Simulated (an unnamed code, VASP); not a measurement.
# Te2Pt (Moncheite): VASP beside the unnamed code, part 2 of 2

One calculation is typed for both programs; each brings its own data sets and cutoff. How far apart do they land? The cell is taken from a series of VASP runs on this material, whose earlier steps may have relaxed, scaled or displaced it; both programs get it as it stands.

VASP 6.6.1 and the unnamed code.

So far: Set-up; VASP: band structure, PBE with D3(BJ); the unnamed code: band structure, PBE with D3(BJ); Side by side.

### Step 5. VASP: band structure, PBE with D3(BJ), spin-orbit coupling

Level of this step: PBE with D3(BJ), spin-orbit coupling; plane waves and PAW (Te, Pt) (VASP).

A single point gives forces, pressure and levels at one fixed geometry, so differences don't come from the geometry; what else differs is listed under the comparison.

Contents of INCAR:

```
SYSTEM = Te2Pt
PREC = Accurate
ENCUT = 400
EDIFF = 1E-06
NELM = 100
ISMEAR = 0
SIGMA = 0.05
LREAL = .FALSE.
ALGO = Normal
GGA = PE
IVDW = 12
LNONCOLLINEAR = .TRUE.
MAGMOM = 0 0 0 0 0 0 0 0 0
NBANDS = 34
GGA_COMPAT = .FALSE.
LASPH = .TRUE.
LSORBIT = .TRUE.
LMAXMIX = 4
LORBIT = 11
LWAVE = .FALSE.
LCHARG = .FALSE.
KPAR = 2
```

Contents of POSCAR:

```
Te2Pt
1.0
    4.0457316313      0.0000000000      0.0000000000
   -2.0228658157      3.5037063697      0.0000000000
    0.0000000000      0.0000000000      5.1244101219
Te Pt
2 1
Direct
    0.3333333333      0.6666666667      0.2653140221
    0.6666666667      0.3333333333      0.7346859779
    0.0000000000      0.0000000000      0.0000000000
```

Contents of KPOINTS:

```
Automatic mesh
0
Gamma
5 5 3
0 0 0
```

Contents of KPOINTS_OPT:

```
Line mode
16
Line-mode
Reciprocal
  0.00000000   0.00000000   0.00000000 GAMMA
  0.50000000   0.00000000   0.00000000 M

  0.50000000   0.00000000   0.00000000 M
  0.33333333   0.33333333   0.00000000 K

  0.33333333   0.33333333   0.00000000 K
  0.00000000   0.00000000   0.00000000 GAMMA

  0.00000000   0.00000000   0.00000000 GAMMA
  0.00000000   0.00000000   0.50000000 A

  0.00000000   0.00000000   0.50000000 A
  0.50000000   0.00000000   0.50000000 L

  0.50000000   0.00000000   0.50000000 L
  0.33333333   0.33333333   0.50000000 H

  0.33333333   0.33333333   0.50000000 H
  0.00000000   0.00000000   0.50000000 A

  0.50000000   0.00000000   0.50000000 L
  0.50000000   0.00000000   0.00000000 M

  0.33333333   0.33333333   0.00000000 K
  0.33333333   0.33333333   0.50000000 H
```

The projector-augmented-wave data sets are Te and Pt (PBE family, release 64).

Run with:

```sh
$ mpirun -np 2 vasp_ncl
```

Numbers of over 12 decimals in the logs are rounded to 6 here.

Output:

```text
[... set-up lines as in an earlier step ...]
 entering main loop
       N       E                     dE             d eps       ncg     rms          rms(c)
DAV:   1     0.907025949122E+02    0.90703E+02   -0.77262E+03   840   0.892E+02
DAV:   2    -0.931613126639E+01   -0.10002E+03   -0.94651E+02   984   0.185E+02
DAV:   3    -0.143540516979E+02   -0.50379E+01   -0.49368E+01   958   0.402E+01
DAV:   4    -0.144341938075E+02   -0.80142E-01   -0.80075E-01   960   0.572E+00
[...]
DAV:  13    -0.140508770885E+02    0.21009E-05   -0.23407E-06   888   0.115E-02    0.213E-02
DAV:  14    -0.140508783592E+02   -0.12707E-05   -0.93688E-07   684   0.668E-03    0.115E-02
DAV:  15    -0.140508787179E+02   -0.35871E-06   -0.28623E-07   562   0.364E-03
   1 F= -.15743584E+02 E0= -.15742658E+02  d E =-.185283E-02  mag=     0.0000    -0.0000    -0.0000
 Start KPOINTS_OPT (optional k-point list driver)
k-point batch [1-12\144]
       N       E                     dE             ncg
DAV:   1     0.228558040738E+04    0.66951E+03      816
DAV:   2     0.103165043052E+04   -0.12539E+04      996
DAV:   3     0.966562823627E+03   -0.65088E+02     1002
DAV:   4     0.965455543627E+03   -0.11073E+01      948
DAV:   5     0.965429059713E+03   -0.26484E-01      968
DAV:   6     0.965428039179E+03   -0.10205E-02      992
DAV:   7     0.965428020973E+03   -0.18206E-04      974
DAV:   8     0.965428020159E+03   -0.81389E-06      672
[...]
k-point batch [133-144\144]
       N       E                     dE             ncg
DAV:   1     0.211802946250E+04   -0.56867E+04      832
DAV:   2     0.896689433529E+03   -0.12213E+04     1008
DAV:   3     0.846259227896E+03   -0.50430E+02      986
DAV:   4     0.845488640992E+03   -0.77059E+00     1030
DAV:   5     0.845471404655E+03   -0.17236E-01     1000
DAV:   6     0.845470727704E+03   -0.67695E-03     1040
DAV:   7     0.845470700782E+03   -0.26923E-04      976
DAV:   8     0.845470699512E+03   -0.12693E-05      772
DAV:   9     0.845470699446E+03   -0.66225E-07      712
```

OUTCAR, selected parts (step 5):

```text
 Edisp (eV)   -1.69271

  Total       0.17760     0.17760     0.20806    -0.00000     0.00000     0.00000
  in kB       3.91732     3.91732     4.58913    -0.00000     0.00000     0.00000
  external pressure =        4.14 kB  Pullay stress =        0.00 kB

 POSITION                                       TOTAL-FORCE (eV/Angst)
 -----------------------------------------------------------------------------------
     -0.00000      2.33580      1.35958         0.000000     -0.000000      0.025986
      2.02287      1.16790      3.76483        -0.000000      0.000000     -0.025986
      0.00000      0.00000      0.00000        -0.000000      0.000000      0.000000
 -----------------------------------------------------------------------------------
    total drift:                                0.000000     -0.000000     -0.000000

  FREE ENERGIE OF THE ION-ELECTRON SYSTEM (eV)
  ---------------------------------------------------
  free  energy   TOTEN  =       -15.7435843914 eV

  energy  without entropy=      -15.7417315609  energy(sigma->0) =      -15.74265798

 magnetization (x)
# of ion       s       p       d       tot
------------------------------------------
    1        0.000   0.000   0.000   0.000
    2        0.000   0.000  -0.000  -0.000
    3       -0.000   0.000   0.000   0.000
--------------------------------------------------
tot         -0.000   0.000  -0.000  -0.000

 magnetization (y)
# of ion       s       p       d       tot
------------------------------------------
    1       -0.000   0.000   0.000   0.000
    2       -0.000   0.000   0.000   0.000
    3        0.000   0.000   0.000   0.000
--------------------------------------------------
tot         -0.000   0.000   0.000   0.000

 magnetization (z)
# of ion       s       p       d       tot
------------------------------------------
    1        0.000   0.000   0.000   0.000
    2        0.000   0.000   0.000   0.000
    3        0.000   0.000   0.000   0.000
--------------------------------------------------
tot          0.000   0.000   0.000   0.000

[... 1 part as in an earlier step ...]

[... 2 further parts left out ...]
[key lines of the parts left out:]
E-fermi :   8.7827
```

The run ends at a pressure of 0.41 GPa, with forces up to 0.026 eV/Å.

### Step 6. The unnamed code: band structure, PBE with D3(BJ), spin-orbit coupling

The same cell, functional, mesh and smearing now go to the unnamed code, which takes its cutoff from its data sets.

The cell is taken from a series of VASP runs on this material, whose earlier steps may have relaxed, scaled or displaced it; both programs get it as it stands.

Contents of input.yaml:

```yaml
crystal:
  lattice:
    - [4.0457316313, 0.0, 0.0]
    - [-2.0228658157, 3.5037063697, 0.0]
    - [0.0, 0.0, 5.1244101219]
  atoms:
    - { symbol: Te, position: [0.3333333333, 0.6666666667, 0.2653140221] }
    - { symbol: Te, position: [0.6666666667, 0.3333333333, 0.7346859779] }
    - { symbol: Pt, position: [0.0, 0.0, 0.0] }
hamiltonian:
  xc: pbe
  pseudopotentials: { kind: paw_fr }
  dispersion: d3bj
magnetization:
  noncollinear: true
  spin_orbit: true
kpoints:
  mp_grid: { grid: [5, 5, 3] }
  band_path:
    path:
      - [0.0, 0.0, 0.0]
      - [0.13333, 0.0, 0.0]
      - [0.3, 0.0, 0.0]
      - [0.46667, 0.0, 0.0]
      - [0.46667, 0.06667, 0.0]
      - [0.41111, 0.17778, 0.0]
      - [0.35556, 0.28889, 0.0]
      - [0.28889, 0.28889, 0.0]
      - [0.17778, 0.17778, 0.0]
      - [0.06667, 0.06667, 0.0]
      - [0.0, 0.0, 0.03333]
      - [0.0, 0.0, 0.2]
      - [0.0, 0.0, 0.36667]
      - [0.0, 0.0, 0.5]
      - [0.16667, 0.0, 0.5]
      - [0.3, 0.0, 0.5]
      - [0.46667, 0.0, 0.5]
      - [0.46667, 0.06667, 0.5]
      - [0.41111, 0.17778, 0.5]
      - [0.35556, 0.28889, 0.5]
      - [0.28889, 0.28889, 0.5]
      - [0.17778, 0.17778, 0.5]
      - [0.06667, 0.06667, 0.5]
      - [0.5, 0.0, 0.46667]
      - [0.5, 0.0, 0.3]
      - [0.5, 0.0, 0.13333]
      - [0.33333, 0.33333, 0.0]
      - [0.33333, 0.33333, 0.16667]
      - [0.33333, 0.33333, 0.33333]
      - [0.33333, 0.33333, 0.5]
    npoints: 1
scf:
  occupations: { method: gaussian, width: 0.05 }
  n_extra_bands: 14
output:
  forces: true
  stress: true
  eigenvalues: true
```

Run with:

```sh
$ dft run input.yaml --threads 2 --pin off --max-ram 4608MiB --backend cpu --events-out ev --progress --plain --runs-dir out
```

Output:

```text
[...]
non-collinear run that drives no moment, with spin-orbit: no starting moment large enough to seed its density (crystal.atoms[].spin), no starting occupations that ask for one, no magnetisation constraint and no magnetic field, so the semilocal B_xc is pinned to zero
Crystal: 3 atoms, lattice volume = 72.639 Å³
[...]
k-point 1: bands = [... 46 lower, 13.1922, 13.1922, 13.5769, 13.5769, 15.7180, 15.7180, 15.9923, 15.9923, ... 10 higher]
  k-point 2: bands = [... 46 lower, 12.4427, 12.4427, 13.3959, 13.3959, 15.5676, 15.5676, 15.9430, 15.9430, ... 10 higher]
  k-point 11: bands = [... 46 lower, 11.3968, 11.3968, 12.1656, 12.1656, 15.0411, 15.0411, 16.2047, 16.2047, ... 10 higher]
[key lines of the parts left out:]
SCF converged after 8 iterations
Magnetization: |M| = 0.0000 μB,  M = (+0.0000, +0.0000, +0.0000) μB
Free energy (F): -26525.730690 eV
Fermi energy:    13.937337 eV
P = ⅓ Tr σ = 0.5293 GPa (5.293 kbar)
```

The job ended after 16 s (2 threads of Arm Neoverse V2, shared host; peak memory 0.56 GiB; 32 s of CPU time).

### Step 7. Comparison

What differs besides the data sets and the points named for the pairs above, as far as they apply: spin-orbit coupling enters by fully relativistic files in the unnamed code and inside the spheres in VASP; the data sets hold 50 valence electrons in the unnamed code (fully relativistic PAW (standard-fr) files) and 22 in VASP. Total energies have different zeros and are not compared.

Both answers:

```
      quantity  unnamed  VASP  difference
pressure (GPa)    0.53  0.41       +0.12
```

At this near-relaxed geometry the largest component of a force difference is 11 meV/Å. Levels from 3 eV below to 2 eV above the Fermi level differ by 12 meV r.m.s. and 45 meV at most; each VASP level is matched to the nearest of the unnamed code, which flatters the figure a little. The unnamed code's pressure holds a Pulay correction of 0.04 GPa; VASP's holds none.

### Step 8. Summary of results

- r.m.s. difference of levels near the Fermi level (band structure, PBE with D3(BJ)): 8.9 meV
- r.m.s. difference of levels near the Fermi level (band structure, PBE with D3(BJ), spin-orbit coupling): 12 meV

In words: The r.m.s. difference of levels near the Fermi level is 12 meV (band structure, PBE with D3(BJ), spin-orbit coupling), within the 80 meV picked in this series as the mark of a large difference. Such differences can come from data sets, numerical settings and the points named under the comparisons, not from the functional's error against experiment.

[Lines on the potential files, build, host, timing and source positions are cut from VASP's logs without a mark.]

[Logs are printed without paths, hosts, clocks, repeated set-up lines and the standing remarks that a program may print on its own settings, such as how far it seeks lower states.]

[Hosts, paths, dates, database ids (printed as entryN), source tags and the programs' standing remarks are cut or masked in the printed files.]
